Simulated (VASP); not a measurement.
# La2Sb with and without spin-orbit coupling, part 4 of 6

Aim: run bands, DOS and a relaxation of La2Sb twice, without and with spin-orbit coupling. All runs use PBEsol. The start is a cell from a database of measured crystal structures.

VASP 6.6.1, plane waves and PAW; the level of theory is named at each step.

Still holding for the runs below: The k-mesh is coarse for a metal.

So far. Step 4 (Band structure (PBEsol + SOC)): There is no gap at this level. Without the coupling there was no gap either. The run took 4.2 times the core time, with 66 spinor bands against 43. Step 4 (Band structure (PBEsol + SOC)): Of the bands kept, 8 cross the Fermi level on this path (spinor bands, one electron each).

### 5. Density of states (PBEsol)

This step: PBEsol; plane waves and PAW (La, Sb) (VASP 6.6.1).

Here the states are counted by energy and projected on the atoms.

INCAR

```
SYSTEM = La2Sb
PREC = Accurate
ENCUT = 400
EDIFF = 1E-06
NELM = 100
ISMEAR = -5
SIGMA = 0.05
LREAL = .FALSE.
ALGO = Normal
GGA = PS
NBANDS = 43
LASPH = .TRUE.
LORBIT = 11
LWAVE = .FALSE.
LCHARG = .FALSE.
KPAR = 4
NEDOS = 2001
```

POSCAR

```
La2Sb
1.0
    0.0000000000     -4.6290000000      0.0000000000
   -4.6290000000      0.0000000000      0.0000000000
    2.3145000000     -2.3145000000     -9.0490000000
La Sb
4 2
Direct
    0.5000000000      0.0000000000      0.0000000000
    0.0000000000      0.5000000000      0.0000000000
    0.3203000000      0.6797000000      0.3594000000
    0.6797000000      0.3203000000      0.6406000000
    0.1377000000      0.8623000000      0.7246000000
    0.8623000000      0.1377000000      0.2754000000
```

KPOINTS

```
Automatic mesh
0
Gamma
6 6 6
0 0 0
```

PAW data sets: La and Sb (PBE family, release 64).

Started as:

```sh
> mpirun -np 4 vasp_std
```

Output:

```text
[... set-up lines as in an earlier step ...]
 entering main loop
       N       E                     dE             d eps       ncg     rms          rms(c)
DAV:   1     0.631509336568E+03    0.63151E+03   -0.15202E+04  2580   0.132E+03
DAV:   2     0.853766670907E+02   -0.54613E+03   -0.52440E+03  3756   0.314E+02
DAV:   3    -0.236364791336E+02   -0.10901E+03   -0.10651E+03  3956   0.179E+02
DAV:   4    -0.351197994268E+02   -0.11483E+02   -0.11194E+02  4860   0.640E+01
DAV:   5    -0.371570163649E+02   -0.20372E+01   -0.19823E+01  5112   0.270E+01    0.827E+00
DAV:   6    -0.366799006156E+02    0.47712E+00   -0.42538E+01  5128   0.220E+01    0.527E+00
DAV:   7    -0.360647658604E+02    0.61513E+00   -0.89188E+00  4949   0.185E+01    0.308E+00
DAV:   8    -0.361397733054E+02   -0.75007E-01   -0.32865E+00  4904   0.677E+00    0.174E+00
DAV:   9    -0.360425108195E+02    0.97262E-01   -0.13918E+00  5112   0.470E+00    0.528E-01
DAV:  10    -0.360423664675E+02    0.14435E-03   -0.71105E-02  4704   0.150E+00    0.228E-01
DAV:  11    -0.360426993246E+02   -0.33286E-03   -0.19184E-02  5048   0.597E-01    0.995E-02
DAV:  12    -0.360428025625E+02   -0.10324E-03   -0.26819E-03  5152   0.311E-01    0.697E-02
DAV:  13    -0.360427388943E+02    0.63668E-04   -0.83797E-04  5128   0.164E-01    0.379E-02
DAV:  14    -0.360421145161E+02    0.62438E-03   -0.76610E-04  4960   0.993E-02    0.179E-02
DAV:  15    -0.360421579027E+02   -0.43387E-04   -0.16871E-04  5064   0.701E-02    0.124E-02
DAV:  16    -0.360421720219E+02   -0.14119E-04   -0.60647E-05  4776   0.327E-02    0.622E-03
DAV:  17    -0.360421686866E+02    0.33353E-05   -0.36463E-05  4520   0.238E-02    0.364E-03
DAV:  18    -0.360421765251E+02   -0.78385E-05   -0.96510E-06  4144   0.170E-02    0.200E-03
DAV:  19    -0.360421774548E+02   -0.92967E-06   -0.27459E-06  3328   0.854E-03
   1 F= -.36042177E+02 E0= -.36042177E+02  d E =0.000000E+00
 -----------------------------------------------------------------------------
|                                                                             |
|           W    W    AA    RRRRR   N    N  II  N    N   GGGG   !!!           |
|           W    W   A  A   R    R  NN   N  II  NN   N  G    G  !!!           |
|           W    W  A    A  R    R  N N  N  II  N N  N  G       !!!           |
|           W WW W  AAAAAA  RRRRR   N  N N  II  N  N N  G  GGG   !            |
|           WW  WW  A    A  R   R   N   NN  II  N   NN  G    G                |
|           W    W  A    A  R    R  N    N  II  N    N   GGGG   !!!           |
|                                                                             |
|     Tetrahedron method does not include variations of the Fermi             |
|     occupations, so forces and stress will be inaccurate. We suggest        |
|     using a different smearing scheme ISMEAR = 1 or 2 for metals in         |
|     relaxations.                                                            |
|                                                                             |
 -----------------------------------------------------------------------------
```

The job ended after 64 s (4 MPI ranks of Intel Xeon Platinum 8559C (Emerald Rapids), shared host; peak memory 1.3 GiB).

OUTCAR, selected parts (step 5):

```text
   NELECT =      54.0000    total number of electrons

 E-fermi :   8.1547

 k-point     1 :       0.0000    0.0000    0.0000
  band No.  band energies     occupation
    ...
     24       7.0885      2.00000
     25       7.0885      2.00000
     26       7.2809      2.00000
     27       7.5081      2.00000
     28       7.8540      2.00000
     29       8.1578      0.00000
     30       8.7867      0.00000
     31       8.7867      0.00000
     32       9.4856      0.00000
     33       9.6945      0.00000
    ...

  Total       -2.0104392     -2.0104392     -1.6089391      0.0000000      0.0000000     -0.0000000
  in kB      -16.6121780    -16.6121780    -13.2945993      0.0000000      0.0000000     -0.0000000
  external PRESSURE =     -15.5063184 kB  Pullay stress =       0.0000000 kB

 POSITION                                       TOTAL-FORCE (eV/Angst)
 -----------------------------------------------------------------------------------
      0.00000     -2.31450      0.00000         0.000000     -0.000000      0.000000
     -2.31450      0.00000      0.00000         0.000000      0.000000      0.000000
     -2.31450     -2.31450     -3.25221        -0.000000      0.000000      0.070446
     -0.00000     -4.62900     -5.79679         0.000000     -0.000000     -0.070446
     -2.31450     -2.31450     -6.55691         0.000000     -0.000000     -0.043571
     -0.00000     -4.62900     -2.49209        -0.000000      0.000000      0.043571
 -----------------------------------------------------------------------------------
    total drift:                                0.000000     -0.000000     -0.000000

  FREE ENERGIE OF THE ION-ELECTRON SYSTEM (eV)
  ---------------------------------------------------
  free  energy   TOTEN  =       -36.0421774548 eV

  energy  without entropy=      -36.0421774548  energy(sigma->0) =      -36.04217745

[... 8 parts as in an earlier step ...]

[... 9 further parts left out ...]
```

With tetrahedra the forces and stress of a metal are not exact derivatives of the energy.

This step gave:

```
SCF cycles             : 19
bands                  : 43
free energy (TOTEN)    : -36.04 eV
Fermi energy           : 8.155 eV
pressure               : -1.551 GPa
DOS at the Fermi level : 10.82 states/eV/cell
```

The density of states has structure finer than the step of the table below, so its rows give means over 0.5 eV, whole bins alone (the curve runs from -12.0 to 1.44 eV). Peaks (eV: height): total -8.64: 19.9, -2.07: 11.5, -1.79: 12.8, -0.06: 12.3; La d -0.23: 3.11, -0.06: 4.14, 0.29: 2.83, 1.10: 3.17; Sb p -2.94: 1.29, -2.48: 1.80, -2.07: 2.57, -1.79: 2.85; La p -8.64: 0.871, -2.48: 0.228, -1.73: 0.517, -0.06: 0.291.

States under -12.0 eV and over 1.4 eV are left out. Table of density of states by energy, zero at the Fermi level; means over each step; values in states/eV/cell:

| energy (eV) | total | La d | La f | Sb p | La p | Sb s |
| --- | --- | --- | --- | --- | --- | --- |
| -10.0 | 0 | 0 | 0 | 0 | 0 | 0 |
| -9.5 | 0.0310 | 2.1e-4 | 2.8e-5 | 0 | 3.9e-4 | 0.0156 |
| -9.0 | 2.94 | 0.0479 | 0.00545 | 0.00146 | 0.0919 | 1.56 |
| -8.5 | 5.05 | 0.0760 | 0.0138 | 0.00112 | 0.230 | 2.76 |
| -8.0 | 0 | 0 | 0 | 0 | 0 | 0 |
| -7.5 | 0 | 0 | 0 | 0 | 0 | 0 |
| -7.0 | 0 | 0 | 0 | 0 | 0 | 0 |
| -6.5 | 0 | 0 | 0 | 0 | 0 | 0 |
| -6.0 | 0 | 0 | 0 | 0 | 0 | 0 |
| -5.5 | 0 | 0 | 0 | 0 | 0 | 0 |
| -5.0 | 0 | 0 | 0 | 0 | 0 | 0 |
| -4.5 | 0 | 0 | 0 | 0 | 0 | 0 |
| -4.0 | 0 | 0 | 0 | 0 | 0 | 0 |
| -3.5 | 1.24 | 0.108 | 0.00610 | 0.221 | 0.0179 | 0.00342 |
| -3.0 | 5.55 | 0.511 | 0.0383 | 1.07 | 0.104 | 0.0194 |
| -2.5 | 4.89 | 0.597 | 0.0569 | 1.04 | 0.127 | 0.0144 |
| -2.0 | 9.61 | 1.19 | 0.181 | 2.17 | 0.339 | 0.0162 |
| -1.5 | 2.85 | 0.343 | 0.0804 | 0.630 | 0.115 | 0.00277 |
| -1.0 | 2.44 | 0.657 | 0.0940 | 0.181 | 0.0669 | 0.00243 |
| -0.5 | 4.42 | 1.56 | 0.181 | 0.0962 | 0.0914 | 0.00481 |
| 0.0 | 8.02 | 2.83 | 0.430 | 0.0878 | 0.164 | 0.00739 |
| 0.5 | 5.24 | 1.84 | 0.703 | 0.0799 | 0.0915 | 0.00839 |
| 1.0 | 7.17 | 1.85 | 2.21 | 0.0885 | 0.104 | 0.0145 |

Force by atom:

| atom | x (eV/Å) | y (eV/Å) | z (eV/Å) | size |
| --- | --- | --- | --- | --- |
| La1 | 0.0000 | 0.0000 | 0.0000 | 0.0000 |
| La2 | 0.0000 | 0.0000 | 0.0000 | 0.0000 |
| La3 | 0.0000 | 0.0000 | 0.0704 | 0.0704 |
| La4 | 0.0000 | 0.0000 | -0.0704 | 0.0704 |
| Sb5 | 0.0000 | 0.0000 | -0.0436 | 0.0436 |
| Sb6 | 0.0000 | 0.0000 | 0.0436 | 0.0436 |

Of the states within 0.3 eV of the Fermi level, the largest shares in the PAW spheres are La d 36 % and La f 5 %. The rest lies in smaller channels or between the spheres.

### 6. Density of states (PBEsol + SOC)

This step: PBEsol, spin-orbit coupling; plane waves and PAW (La, Sb) (VASP 6.6.1).

Here the states are counted by energy and projected on the atoms.

INCAR, as its differences from that of step 5:

```diff
@@ -10,4 +10,9 @@
 GGA = PS
-NBANDS = 43
+LNONCOLLINEAR = .TRUE.
+MAGMOM = 0 0 0 0 0 0 0 0 0 0 0 0 0 0 0 0 0 0
+NBANDS = 66
+GGA_COMPAT = .FALSE.
 LASPH = .TRUE.
+LSORBIT = .TRUE.
+LMAXMIX = 6
 LORBIT = 11
```

POSCAR is that of step 5.

KPOINTS is that of step 5.

Started as:

```sh
> mpirun -np 4 vasp_ncl
```

Output:

```text
[... set-up lines as in an earlier step ...]
 entering main loop
       N       E                     dE             d eps       ncg     rms          rms(c)
DAV:   1     0.673538420621E+03    0.67354E+03   -0.15093E+04  3984   0.171E+03
DAV:   2     0.160545790876E+03   -0.51299E+03   -0.49914E+03  5776   0.433E+02
DAV:   3    -0.934363850048E+01   -0.16989E+03   -0.16725E+03  6664   0.305E+02
DAV:   4    -0.333410345186E+02   -0.23997E+02   -0.23398E+02  6966   0.138E+02
DAV:   5    -0.376587174152E+02   -0.43177E+01   -0.42089E+01  7856   0.550E+01    0.857E+00
DAV:   6    -0.375094067334E+02    0.14931E+00   -0.33230E+01  7824   0.360E+01    0.560E+00
DAV:   7    -0.372676521071E+02    0.24175E+00   -0.10480E+01  7794   0.258E+01    0.306E+00
DAV:   8    -0.374420238867E+02   -0.17437E+00   -0.31033E+00  7368   0.116E+01    0.165E+00
DAV:   9    -0.373516911342E+02    0.90333E-01   -0.14016E+00  7576   0.747E+00    0.626E-01
DAV:  10    -0.373554362390E+02   -0.37451E-02   -0.11658E-01  7088   0.287E+00    0.310E-01
DAV:  11    -0.373602005358E+02   -0.47643E-02   -0.56113E-02  7608   0.143E+00    0.250E-01
DAV:  12    -0.373588242792E+02    0.13763E-02   -0.14131E-02  7856   0.926E-01    0.131E-01
DAV:  13    -0.373583636175E+02    0.46066E-03   -0.49363E-03  7720   0.489E-01    0.819E-02
DAV:  14    -0.373583224929E+02    0.41125E-04   -0.13381E-03  7888   0.264E-01    0.514E-02
DAV:  15    -0.373583848543E+02   -0.62361E-04   -0.71168E-04  7432   0.182E-01    0.333E-02
DAV:  16    -0.373583791000E+02    0.57543E-05   -0.24374E-04  7728   0.110E-01    0.137E-02
DAV:  17    -0.373584005496E+02   -0.21450E-04   -0.85337E-05  6584   0.677E-02    0.737E-03
DAV:  18    -0.373584214487E+02   -0.20899E-04   -0.47043E-05  5872   0.459E-02    0.233E-03
DAV:  19    -0.373584295406E+02   -0.80919E-05   -0.11905E-05  4504   0.295E-02    0.116E-03
DAV:  20    -0.373584333539E+02   -0.38133E-05   -0.37186E-06  3648   0.198E-02    0.675E-04
DAV:  21    -0.373584340246E+02   -0.67071E-06   -0.16774E-06  3624   0.142E-02
   1 F= -.37358434E+02 E0= -.37358434E+02  d E =0.000000E+00  mag=    -0.0000    -0.0000     0.0000
 [... a notice as in an earlier step ...]
```

Wall time 4.1 min (4 MPI ranks); peak memory 2.9 GiB; 16 min of CPU time.

Parts of OUTCAR (step 6):

```text
   NELECT =      54.0000    total number of electrons

 E-fermi :   8.1540

 k-point     1 :       0.0000    0.0000    0.0000
  band No.  band energies     occupation
    ...
     52       7.2759      1.00000
     53       7.5050      1.00000
     54       7.5050      1.00000
     55       7.8490      1.00000
     56       7.8490      1.00000
     57       8.1535      0.00000
     58       8.1535      0.00000
     59       8.7302      0.00000
     60       8.7302      0.00000
     61       8.8328      0.00000
    ...

  Total       -2.0560690     -2.0560690     -1.6313907      0.0000000      0.0000000     -0.0000000
  in kB      -16.9892149    -16.9892149    -13.4801154      0.0000000      0.0000000     -0.0000000
  external PRESSURE =     -15.8195151 kB  Pullay stress =       0.0000000 kB

 POSITION                                       TOTAL-FORCE (eV/Angst)
 -----------------------------------------------------------------------------------
      0.00000     -2.31450      0.00000         0.000000     -0.000000      0.000000
     -2.31450      0.00000      0.00000        -0.000000      0.000000      0.000000
     -2.31450     -2.31450     -3.25221         0.000000     -0.000000      0.071946
     -0.00000     -4.62900     -5.79679        -0.000000      0.000000     -0.071946
     -2.31450     -2.31450     -6.55691         0.000000     -0.000000     -0.036586
     -0.00000     -4.62900     -2.49209        -0.000000      0.000000      0.036586
 -----------------------------------------------------------------------------------
    total drift:                                0.000000     -0.000000     -0.000000

  FREE ENERGIE OF THE ION-ELECTRON SYSTEM (eV)
  ---------------------------------------------------
  free  energy   TOTEN  =       -37.3584340246 eV

  energy  without entropy=      -37.3584340246  energy(sigma->0) =      -37.35843402

 Spin-Orbit-Coupling matrix elements
 Ion:    1  E_soc:     -0.6028317
 Ion:    2  E_soc:     -0.6028317
 Ion:    3  E_soc:     -0.5988583
 Ion:    4  E_soc:     -0.5988583
 Ion:    5  E_soc:     -0.1247940
 Ion:    6  E_soc:     -0.1247940

 magnetization (x)
# of ion       s       p       d       f       tot
--------------------------------------------------
    1        0.000   0.000   0.000   0.000   0.000
    2        0.000  -0.000   0.000   0.000   0.000
    3       -0.000  -0.000   0.000   0.000  -0.000
    4        0.000  -0.000   0.000   0.000  -0.000
    5        0.000   0.000   0.000   0.000   0.000
    6        0.000   0.000   0.000   0.000   0.000
--------------------------------------------------
tot         -0.000  -0.000   0.000   0.000  -0.000

 magnetization (y)
# of ion       s       p       d       f       tot
--------------------------------------------------
    1        0.000   0.000  -0.000   0.000   0.000
    2       -0.000   0.000  -0.000   0.000  -0.000
    3       -0.000   0.000   0.000   0.000  -0.000
    4        0.000   0.000   0.000   0.000   0.000
    5        0.000   0.000   0.000   0.000   0.000
    6        0.000   0.000   0.000   0.000   0.000
--------------------------------------------------
tot         -0.000   0.000  -0.000   0.000   0.000

 magnetization (z)
# of ion       s       p       d       f       tot
--------------------------------------------------
    1        0.000   0.000   0.000   0.000   0.000
    2        0.000   0.000  -0.000   0.000  -0.000
    3        0.000   0.000   0.000   0.000   0.000
    4        0.000   0.000   0.000   0.000   0.000
    5        0.000   0.000   0.000   0.000   0.000
    6        0.000   0.000   0.000   0.000   0.000
--------------------------------------------------
tot          0.000   0.000   0.000   0.000   0.000

[... 8 parts as in an earlier step ...]

[... 9 further parts left out ...]
```

Numbers from this step:

| Item | Value |
| --- | --- |
| SCF cycles | 21 |
| bands | 66 |
| free energy (TOTEN) | -37.36 eV |
| Fermi energy | 8.154 eV |
| pressure | -1.582 GPa |
| DOS at the Fermi level | 9.451 states/eV/cell |

On-site spin-orbit energy by atom:

| atom | on-site spin-orbit energy (eV) |
| --- | --- |
| La1 | -0.603 |
| La2 | -0.603 |
| La3 | -0.599 |
| La4 | -0.599 |
| Sb5 | -0.125 |
| Sb6 | -0.125 |

The density of states has structure finer than the step of the table below, so its rows give means over 0.5 eV, whole bins alone (the curve runs from -12.0 to 1.01 eV). Peaks (eV: height): total -8.62: 20.3, -1.79: 11.4, -0.25: 10.4, -0.08: 12.3; La d -1.79: 1.57, -0.25: 3.54, -0.08: 4.15, 0.27: 2.74; Sb p -2.98: 1.49, -2.47: 2.18, -2.07: 2.27, -1.73: 2.39; La f 0.72: 1.16; La p -8.62: 0.922, -2.47: 0.277, -1.67: 0.442, -0.08: 0.292.

States under -12.0 eV and over 1.0 eV are left out. The density of states by energy, zero at the Fermi level; means over each step; values in states/eV/cell:

| energy (eV) | total | La d | Sb p | La f | La p | La s | Sb s |
| --- | --- | --- | --- | --- | --- | --- | --- |
| -10.0 | 0 | 0 | 0 | 0 | 0 | 0 | 0 |
| -9.5 | 0.0230 | 1.5e-4 | 0 | 1.3e-5 | 2.9e-4 | 5.3e-4 | 0.0115 |
| -9.0 | 2.73 | 0.0448 | 0.00144 | 0.00499 | 0.0875 | 0.0259 | 1.44 |
| -8.5 | 5.25 | 0.0795 | 0.00123 | 0.0145 | 0.249 | 0.0191 | 2.86 |
| -8.0 | 0 | 0 | 0 | 0 | 0 | 0 | 0 |
| -7.5 | 0 | 0 | 0 | 0 | 0 | 0 | 0 |
| -7.0 | 0 | 0 | 0 | 0 | 0 | 0 | 0 |
| -6.5 | 0 | 0 | 0 | 0 | 0 | 0 | 0 |
| -6.0 | 0 | 0 | 0 | 0 | 0 | 0 | 0 |
| -5.5 | 0 | 0 | 0 | 0 | 0 | 0 | 0 |
| -5.0 | 0 | 0 | 0 | 0 | 0 | 0 | 0 |
| -4.5 | 0 | 0 | 0 | 0 | 0 | 0 | 0 |
| -4.0 | 0 | 0 | 0 | 0 | 0 | 0 | 0 |
| -3.5 | 1.51 | 0.133 | 0.280 | 0.00785 | 0.0228 | 0.0722 | 0.00421 |
| -3.0 | 5.38 | 0.486 | 1.08 | 0.0379 | 0.107 | 0.215 | 0.0184 |
| -2.5 | 4.95 | 0.593 | 1.07 | 0.0585 | 0.133 | 0.104 | 0.0140 |
| -2.0 | 8.91 | 1.12 | 1.98 | 0.162 | 0.311 | 0.0808 | 0.0161 |
| -1.5 | 3.32 | 0.398 | 0.730 | 0.0925 | 0.136 | 0.0258 | 0.00339 |
| -1.0 | 2.49 | 0.671 | 0.189 | 0.0961 | 0.0712 | 0.0414 | 0.00268 |
| -0.5 | 4.45 | 1.58 | 0.0890 | 0.179 | 0.0929 | 0.0704 | 0.00478 |
| 0.0 | 8.03 | 2.84 | 0.0888 | 0.430 | 0.166 | 0.0938 | 0.00744 |
| 0.5 | 5.20 | 1.83 | 0.0800 | 0.700 | 0.0922 | 0.0541 | 0.00842 |

Force by atom:

| atom | x (eV/Å) | y (eV/Å) | z (eV/Å) | size |
| --- | --- | --- | --- | --- |
| La1 | 0.0000 | 0.0000 | 0.0000 | 0.0000 |
| La2 | 0.0000 | 0.0000 | 0.0000 | 0.0000 |
| La3 | 0.0000 | 0.0000 | 0.0719 | 0.0719 |
| La4 | 0.0000 | 0.0000 | -0.0719 | 0.0719 |
| Sb5 | 0.0000 | 0.0000 | -0.0366 | 0.0366 |
| Sb6 | 0.0000 | 0.0000 | 0.0366 | 0.0366 |

The DOS at the Fermi level goes from 10.8 to 9.45 states/eV/cell, a number that is sensitive to the mesh. The run took 3.9 times the core time, with 66 spinor bands against 43. Of the states within 0.3 eV of the Fermi level, the largest shares in the PAW spheres are La d 36 % and La f 5 %. The rest lies in smaller channels or between the spheres.

[end of part 4 of 6]

[Lines on the potential files, build, host, timing and source positions are cut from VASP's logs without a mark.]

[Logs are printed without paths, hosts, clocks, repeated set-up lines and the standing remarks that a program may print on its own settings, such as how far it seeks lower states.]

[Hosts, paths, dates, database ids (printed as entryN), source tags and the programs' standing remarks are cut or masked in the printed files.]

[A measured line is paired with the nearest computed mode of its activity, which favours agreement.]

[In band tables of VASP the shares of atoms and orbitals are scaled to a sum of 1 inside the atoms' spheres.]
